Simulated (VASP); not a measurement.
# NbAl3N in VASP: notebook

NbAl3N is run at these levels: PBE; tasks: single point.

All numbers are computed with VASP 6.6.1; they aren't measurements. Logs are shortened: lines on timing, memory, paths and dates and some standing lists are left out, and cuts for length are marked.

### 1 The cell of the first run

The cell holds a slab with vacuum, 10 atoms: a = 5.105 Å, b = 5.105 Å, c = 22.182 Å, α = 90.00°, β = 90.00°, γ = 64.50°.

### 2 Single point, PBE

File INCAR:

```
PREC = Accurate
ENCUT = 520
EDIFF = 1E-6
ISMEAR = 0
SIGMA = 0.1
LREAL = False
LASPH = True
NELM = 120
ALGO = Normal
ISIF = 2
LWAVE = False
LCHARG = False
LDIPOL = True
IDIPOL = 3
DIPOL = 0.5 0.5 0.325
GGA = PE
NBANDS = 38
GGA_COMPAT = False
NELMDL = -8
```

File KPOINTS:

```
Automatic mesh
0
Gamma
  6 6 1
```

File POSCAR:

```
NbAl3N
1.0
    5.1050443420      0.0000000000      0.0000000000
    2.1979512388      4.6076553783      0.0000000000
    0.0000000000      0.0000000000     22.1818332812
Al Nb N
6 2 2
Direct
    0.5000000000      0.0000000000      0.1803277461
    0.0000000000      0.5000000000      0.1803277461
    0.0000000000      0.0000000000      0.2417303516
    0.0000000000      0.5000000000      0.3077292631
    0.5000000000      0.0000000000      0.3077292631
    0.5000000000      0.5000000000      0.3688528886
    0.5000000000      0.5000000000      0.2417303516
    0.0000000000      0.0000000000      0.3613157758
    0.1520576578      0.2500000000      0.5311478601
    0.3479423422      0.2500000000      0.5311478601
```

Potentials or basis: VASP PAW PBE potentials, release 64 (Al, Nb_sv, N).

The run is started by

```bash
$ cat potpaw_PBE.64/Al/POTCAR potpaw_PBE.64/Nb_sv/POTCAR potpaw_PBE.64/N/POTCAR > POTCAR
$ mpirun -np 1 vasp_std > vasp.out
```

OUTCAR:

```text
PREC = Accurate
   ENCUT = 520
   EDIFF = 1E-6
   ISMEAR = 0
   LREAL = False
   LASPH = True
   NELM = 120
   ISIF = 2
   GGA = PE
   NELMDL = -8

 ion  position               nearest neighbor table
   1  0.500  0.000  0.180-   2 2.72   2 2.72   5 2.83   7 2.89   7 2.89   3 2.89   3 2.89
   2  0.000  0.500  0.180-   1 2.72   1 2.72   4 2.83   3 2.89   3 2.89   7 2.89   7 2.89
   3  0.000  0.000  0.242-   8 2.65   7 2.72   7 2.72   2 2.89   2 2.89   1 2.89   1 2.89   4 2.94
                             4 2.94   5 2.94   5 2.94
   4  0.000  0.500  0.308-   5 2.72   5 2.72   8 2.82   8 2.82   2 2.83   6 2.89   6 2.89   3 2.94
                             3 2.94   7 2.94   7 2.94
   5  0.500  0.000  0.308-   4 2.72   4 2.72   8 2.82   8 2.82   1 2.83   6 2.89   6 2.89   7 2.94
                             7 2.94   3 2.94   3 2.94
   6  0.500  0.500  0.369-   8 2.73   8 2.73   7 2.82   5 2.89   5 2.89   4 2.89   4 2.89
   7  0.500  0.500  0.242-   3 2.72   3 2.72   6 2.82   1 2.89   1 2.89   2 2.89   2 2.89   5 2.94
                             5 2.94   4 2.94   4 2.94
   8  0.000  0.000  0.361-   3 2.65   6 2.73   6 2.73   4 2.82   4 2.82   5 2.82   5 2.82
   9  0.152  0.250  0.531-  10 1.00
  10  0.348  0.250  0.531-   9 1.00

  LATTYP: Found a base centered orthorhombic cell.
 ALAT       =     5.4480894262
 B/A-ratio  =     1.5849700078
 C/A-ratio  =     4.0714884698

  Lattice vectors:

 A1 = (  -2.1979512388,  -4.6076553783,   0.0000000000)
 A2 = (   5.1050443420,   0.0000000000,   0.0000000000)
 A3 = (   0.0000000000,   0.0000000000,  22.1818332812)

Analysis of symmetry for initial positions (statically):
=====================================================================
 Subroutine PRICEL returns:
 Original cell was already a primitive cell.

 Routine SETGRP: Setting up the symmetry group for a
 base centered orthorhombic supercell.

 Subroutine GETGRP returns: Found  1 space group operations
 (whereof  1 operations were pure point group operations)
 out of a pool of  8 trial point group operations.

The static configuration has the point symmetry C_1 .

Analysis of symmetry for dynamics (positions and initial velocities):
=====================================================================
 Subroutine PRICEL returns:
 Original cell was already a primitive cell.

 Routine SETGRP: Setting up the symmetry group for a
 base centered orthorhombic supercell.

 Subroutine GETGRP returns: Found  1 space group operations
 (whereof  1 operations were pure point group operations)
 out of a pool of  8 trial point group operations.

The dynamic configuration has the point symmetry C_1 .

 Subroutine INISYM returns: Found  1 space group operations
 (whereof  1 operations are pure point group operations),
 and found     1 'primitive' translations

----------------------------------------------------------------------------------------

                                     Primitive cell

  volume of cell :     521.7674

  direct lattice vectors                    reciprocal lattice vectors
     5.105044342  0.000000000  0.000000000     0.195884684 -0.093441230  0.000000000
     2.197951239  4.607655378  0.000000000     0.000000000  0.217030120  0.000000000
     0.000000000  0.000000000 22.181833281     0.000000000  0.000000000  0.045081937

  length of vectors
     5.105044342  5.105044342 22.181833281     0.217030120  0.217030120  0.045081937

  position of ions in fractional coordinates (direct lattice)
     0.500000000  0.000000000  0.180327746
     1.000000000  0.500000000  0.180327746
     0.000000000  0.000000000  0.241730352
     1.000000000  0.500000000  0.307729263
     0.500000000  0.000000000  0.307729263
     0.500000000  0.500000000  0.368852889
     0.500000000  0.500000000  0.241730352
     0.000000000  0.000000000  0.361315776
     0.152057658  0.250000000  0.531147860
     0.347942342  0.250000000  0.531147860

  ion indices of the primitive-cell ions
   primitive index   ion index
                 1           1
                 2           2
                 3           3
                 4           4
                 5           5
                 6           6
                 7           7
                 8           8
                 9           9
                10          10

----------------------------------------------------------------------------------------

 KPOINTS: Automatic mesh

Automatic generation of k-mesh.
 Grid dimensions read from file:
 generate k-points for:    6    6    1

 Generating k-lattice:

  Cartesian coordinates                     Fractional coordinates (reciprocal lattice)
     0.032647447 -0.015573538  0.000000000     0.166666667 -0.000000000  0.000000000
     0.000000000  0.036171687  0.000000000     0.000000000  0.166666667  0.000000000
     0.000000000  0.000000000  0.045081937     0.000000000  0.000000000  1.000000000

  Length of vectors
     0.036171687  0.036171687  0.045081937

  Shift w.r.t. Gamma in fractional coordinates (k-lattice)
     0.000000000  0.000000000  0.000000000

 Subroutine IBZKPT returns following result:
 ===========================================

 Found     20 irreducible k-points:

 Following reciprocal coordinates:
            Coordinates               Weight
  0.000000  0.000000  0.000000      1.000000
  0.166667  0.000000  0.000000      2.000000
  0.000000 -0.166667  0.000000      2.000000
  0.333333 -0.000000  0.000000      2.000000
  0.000000 -0.333333  0.000000      2.000000
  0.500000 -0.000000  0.000000      1.000000
[... 12 lines left out ...]
 -0.333333  0.333333  0.000000      2.000000
  0.500000  0.500000  0.000000      1.000000
   k-points           NKPTS =     20   k-points in BZ     NKDIM =     20   number of bands    NBANDS=     38
   number of dos      NEDOS =    301   number of ions     NIONS =     10
   total plane-waves  NPLWV = 268800
   dimension x,y,z NGX =    40 NGY =   40 NGZ =  168
   dimension x,y,z NGXF=    80 NGYF=   80 NGZF=  336
   ions per type =               6   2   2
   NGX,Y,Z   is equivalent  to a cutoff of  13.03, 13.03, 12.59 a.u.
   NGXF,Y,Z  is equivalent  to a cutoff of  26.05, 26.05, 25.18 a.u.
 SYSTEM =  unknown system
   PREC   = accura    normal or accurate (medium, high low for compatibility)
   ISTART =      0    job   : 0-new  1-cont  2-samecut
   ICHARG =      2    charge: 1-file 2-atom 10-const
   ISPIN  =      1    spin polarized calculation?
   LNONCOLLINEAR =      F non collinear calculations
   LSORBIT =      F    spin-orbit coupling
   LASPH  =      T    aspherical Exc in radial PAW
   ENCUT  =  520.0 eV  38.22 Ry    6.18 a.u.   9.49  9.49 41.24*2*pi/ulx,y,z
   NELM   =    120;   NELMIN=  2; NELMDL= -8     # of ELM steps
   EDIFF  = 0.1E-05   stopping-criterion for ELM
   LREAL  =      F    real-space projection
   EDIFFG = 0.1E-04   stopping-criterion for IOM
   NSW    =      0    number of steps for IOM
   IBRION =     -1    ionic relax: 0-MD 1-quasi-New 2-CG
   NFREE  =      0    steps in history (QN), initial steepest desc. (CG)
   ISIF   =      2    stress and relaxation
   ISYM   =      2    0-nonsym 1-usesym 2-fastsym
   POTIM  = 0.5000    time-step for ionic-motion
   TEBEG  =    0.0;   TEEND  =   0.0 temperature during run
   PSTRESS=    0.0 pullay stress
   NELECT =      54.0000    total number of electrons
   NUPDOWN=      -1.0000    fix difference up-down
   EMIN   =  10.00;   EMAX   =-10.00  energy-range for DOS
   EFERMI =   0.00;   METHOD = LEGACY
   ISMEAR =     0;   SIGMA  =   0.10  broadening in eV -4-tet -1-fermi 0-gaus
   EFERMI_NEDOS =   21; number of points for ismear=-14 and -15
   IALGO  =     38    algorithm
   IMIX   =      4    mixing-type and parameters
     AMIX     =   0.40;   BMIX     =  1.00
     AMIX_MAG =   1.60;   BMIX_MAG =  1.00
  volume/ion in A,a.u.               =      52.18       352.11
  Fermi-wavevector in a.u.,A,eV,Ry     =   0.768624  1.452488  8.038082  0.590782
  Thomas-Fermi vector in A             =   1.869437
   LORBIT       =      0    0 simple, 1 ext, 2 COOP (PROOUT), +10 PAW based schemes
   GGA     = PE    functional components
   LHFCALC =     F    Hartree Fock is set to
   AEXX    =    0.0000 exact exchange contribution
   IVDW    =     0    specifies the selected vdW correction
   LEPSILON=     F    determine dielectric tensor
   LRPA    =     F    only Hartree local field effects (RPA)
 non-spin polarized calculation
 Gauss-broadening in eV      SIGMA  =   0.10
  energy-cutoff  :      520.00
  volume of cell :      521.77
 maximum number of plane-waves:     14096
 NGX is ok and might be reduce to    40
   NGX = 19   NGY = 19   NGZ = 83

 dipolmoment           0.000000      0.000000     -0.000412 electrons x Angstroem

 number of electron      54.0000000 magnetization

 dipolmoment           0.000000      0.000000      0.002258 electrons x Angstroem

 Free energy of the ion-electron system (eV)
  ---------------------------------------------------
  ext. energy  EPLUGINS =         0.00000000
  ---------------------------------------------------
  free energy    TOTEN  =       -55.66705342 eV

  energy without entropy =      -55.64725287  energy(sigma->0) =      -55.65715314

 E-fermi :  -0.5304     XC(G=0):  -4.2767

 val. band max:       -0.5982539524   @ k =   0.5000   0.5000   0.0000
 cond. band min:      -0.5296818847   @ k =   0.1667   0.0000   0.0000
 fundamental gap:      0.0685720677
 Fermi energy:        -0.5304027314

 k-point     1 :       0.0000    0.0000    0.0000
  band No.  band energies     occupation
      1     -55.1542      2.00000
      2     -55.0088      2.00000
      3     -31.4304      2.00000
      4     -31.1866      2.00000
      5     -31.1733      2.00000
      6     -31.1473      2.00000
[... 30 lines left out ...]
     37       2.9640      0.00000
     38       3.0154      0.00000
[... 777 lines left out ...]
     37       2.9914      0.00000
     38       3.1494      0.00000

------------------------ aborting loop because EDIFF is reached ----------------------------------------

 vacuum level on the upper side and lower side of the slab       (xc-potential included)        -0.088        -0.097

  FORCE on cell =-STRESS in cart. coord.  units (eV):
  Direction    XX          YY          ZZ          XY          YZ          ZX
  --------------------------------------------------------------------------------------
  -------------------------------------------------------------------------------------
  Total       20.7266668     -5.3159806     -2.4400398     -0.2834791     -0.0834981     -0.0158700
  in kB       63.6448261    -16.3236408     -7.4925656     -0.8704718     -0.2563955     -0.0487314
  external PRESSURE =      13.2762066 kB  Pullay stress =       0.0000000 kB

 VOLUME and BASIS-vectors are now :
 -----------------------------------------------------------------------------
  energy-cutoff  :      520.00
  volume of cell :      521.77
      direct lattice vectors                 reciprocal lattice vectors
     5.105044342  0.000000000  0.000000000     0.195884684 -0.093441230  0.000000000
     2.197951239  4.607655378  0.000000000     0.000000000  0.217030120  0.000000000
     0.000000000  0.000000000 22.181833281     0.000000000  0.000000000  0.045081937

 POSITION                                       TOTAL-FORCE (eV/Angst)
 -----------------------------------------------------------------------------------
      2.55252      0.00000      4.00000         0.000491     -0.000372      0.897454
      1.09898      2.30383      4.00000        -0.000966     -0.000282      0.897501
      0.00000      0.00000      5.36202        -0.000779      0.001412     -0.788957
      1.09898      2.30383      6.82600         0.002358     -0.000190      0.007858
      2.55252      0.00000      6.82600        -0.001379      0.002177      0.007355
      3.65150      2.30383      8.18183        -0.000774      0.023815     -0.030572
      3.65150      2.30383      5.36202         0.003077      0.001929     -1.021834
      0.00000      0.00000      8.01465         0.000743     -0.007490     -0.011945
      1.32575      1.15191     11.78183       -26.441661     -0.022215     -0.011608
      2.32575      1.15191     11.78183        26.438890      0.001217      0.054749
 -----------------------------------------------------------------------------------
    total drift:                                0.000046      0.000037     -0.000477

  FREE ENERGIE OF THE ION-ELECTRON SYSTEM (eV)
  ---------------------------------------------------
  free  energy   TOTEN  =       -55.6670534164 eV

  energy  without entropy=      -55.6472528724  energy(sigma->0) =      -55.65715314

 vacuum level on the upper side and lower side of the slab         3.550         3.532
```

Run time: 23 min. Hardware: 1 thread of Oxide Virtual Turin-like, shared host; peak memory 0.76 GiB.

What came out:

| Quantity | Value |
| --- | --- |
| Free energy | -55.6671 eV |
| Largest force | 26.442 eV/Å |
| Band gap on the k mesh | zero (bands 27 and 28 overlap by 0.14 eV) |

Forces in eV/Å, atoms in the order of the input:
```
Al    0.000   0.000   0.897
Al   -0.001   0.000   0.898
Al   -0.001   0.001  -0.789
Al    0.002   0.000   0.008
Al   -0.001   0.002   0.007
Al   -0.001   0.024  -0.031
Nb    0.003   0.002  -1.022
Nb    0.001  -0.007  -0.012
N   -26.442  -0.022  -0.012
N    26.439   0.001   0.055
```

Levels at points of the mesh, in eV from the Fermi level:
```tsv
k point	band 24	band 25	band 26	band 27	band 28	band 29	band 30	band 31
(0.00, 0.00, 0.00)	-1.15	-0.93	-0.64	-0.28	-0.10	0.63	1.48	1.61
(0.50, 0.00, 0.00)	-0.71	-0.57	-0.47	-0.18	0.62	0.73	1.04	1.07
(0.00, 0.50, 0.00)	-0.71	-0.57	-0.47	-0.18	0.62	0.73	1.03	1.09
(0.50, 0.50, 0.00)	-0.82	-0.18	-0.07	0.03	0.14	0.33	0.61	0.94
```

Caveat: the standard files for N, O and F lose accuracy on very short bonds.

### 3 Single point, PBE

File INCAR:

```
SYSTEM = NbAl3N
ALGO = Normal
DIPOL = 0.5 0.5 0.300
EDIFF = 1E-6
ENCUT = 520
GGA = PE
GGA_COMPAT = .False.
IDIPOL = 3
ISIF = 2
ISMEAR = 0
LASPH = .True.
LCHARG = .False.
LDIPOL = .True.
LREAL = .False.
LWAVE = .False.
NBANDS = 38
NELM = 120
NELMDL = -8
PREC = Accurate
SIGMA = 0.1
```

File KPOINTS:

```
k-points
0
Gamma
  6 6 1
  0 0 0
```

POSCAR, as its differences from that of step 2:

```diff
@@ -16,3 +16,3 @@
     0.0000000000      0.0000000000      0.3613157758
-    0.1520576578      0.2500000000      0.5311478601
-    0.3479423422      0.2500000000      0.5311478601
+    0.1422634236      0.2500000000      0.4049184379
+    0.3577365764      0.2500000000      0.4049184379
```

Potentials or basis: VASP PAW PBE potentials, release 64 (Al, Nb_sv, N).

The run is started by

```bash
$ cat potpaw_PBE.64/Al/POTCAR potpaw_PBE.64/Nb_sv/POTCAR potpaw_PBE.64/N/POTCAR > POTCAR
$ mpirun -np 1 vasp_std > vasp.out
```

Wall time 24 min (1 thread of Oxide Virtual Turin-like, shared host); peak memory 0.74 GiB.

It converged, with:

| Property | Result |
| --- | --- |
| Free energy | -55.2389 eV |
| Largest force | 13.179 eV/Å |
| Band gap on the k mesh | zero (bands 27 and 28 overlap by 0.33 eV) |

Forces on the atoms (eV/Å):
```
Al    0.063  -0.024   0.790
Al    0.000   0.048   0.735
Al    0.113   0.074  -1.120
Al   -0.483   0.037  -0.958
Al    0.006  -0.514  -0.881
Al    0.568   1.055  -0.476
Nb   -0.377  -0.320  -0.300
Nb   -0.770  -0.130  -0.745
N   -12.038  -1.643   0.766
N    12.919   1.419   2.189
```

Levels at points of the mesh, in eV from the Fermi level:
```tsv
k point	band 24	band 25	band 26	band 27	band 28	band 29	band 30	band 31
(0.00, 0.00, 0.00)	-1.13	-0.79	-0.60	-0.48	-0.27	0.29	1.20	1.44
(0.50, 0.00, 0.00)	-0.91	-0.67	-0.57	-0.11	0.11	0.77	0.83	1.52
(0.00, 0.50, 0.00)	-0.86	-0.61	-0.60	0.04	0.46	0.63	0.78	1.35
(0.50, 0.50, 0.00)	-0.72	-0.52	-0.42	0.02	0.33	0.55	0.81	1.25
```

Caveat: the standard files for N, O and F lose accuracy on very short bonds.

[end of part 1 of 2]

The gap in the log of VASP goes by the Fermi energy; the results here count the filled bands.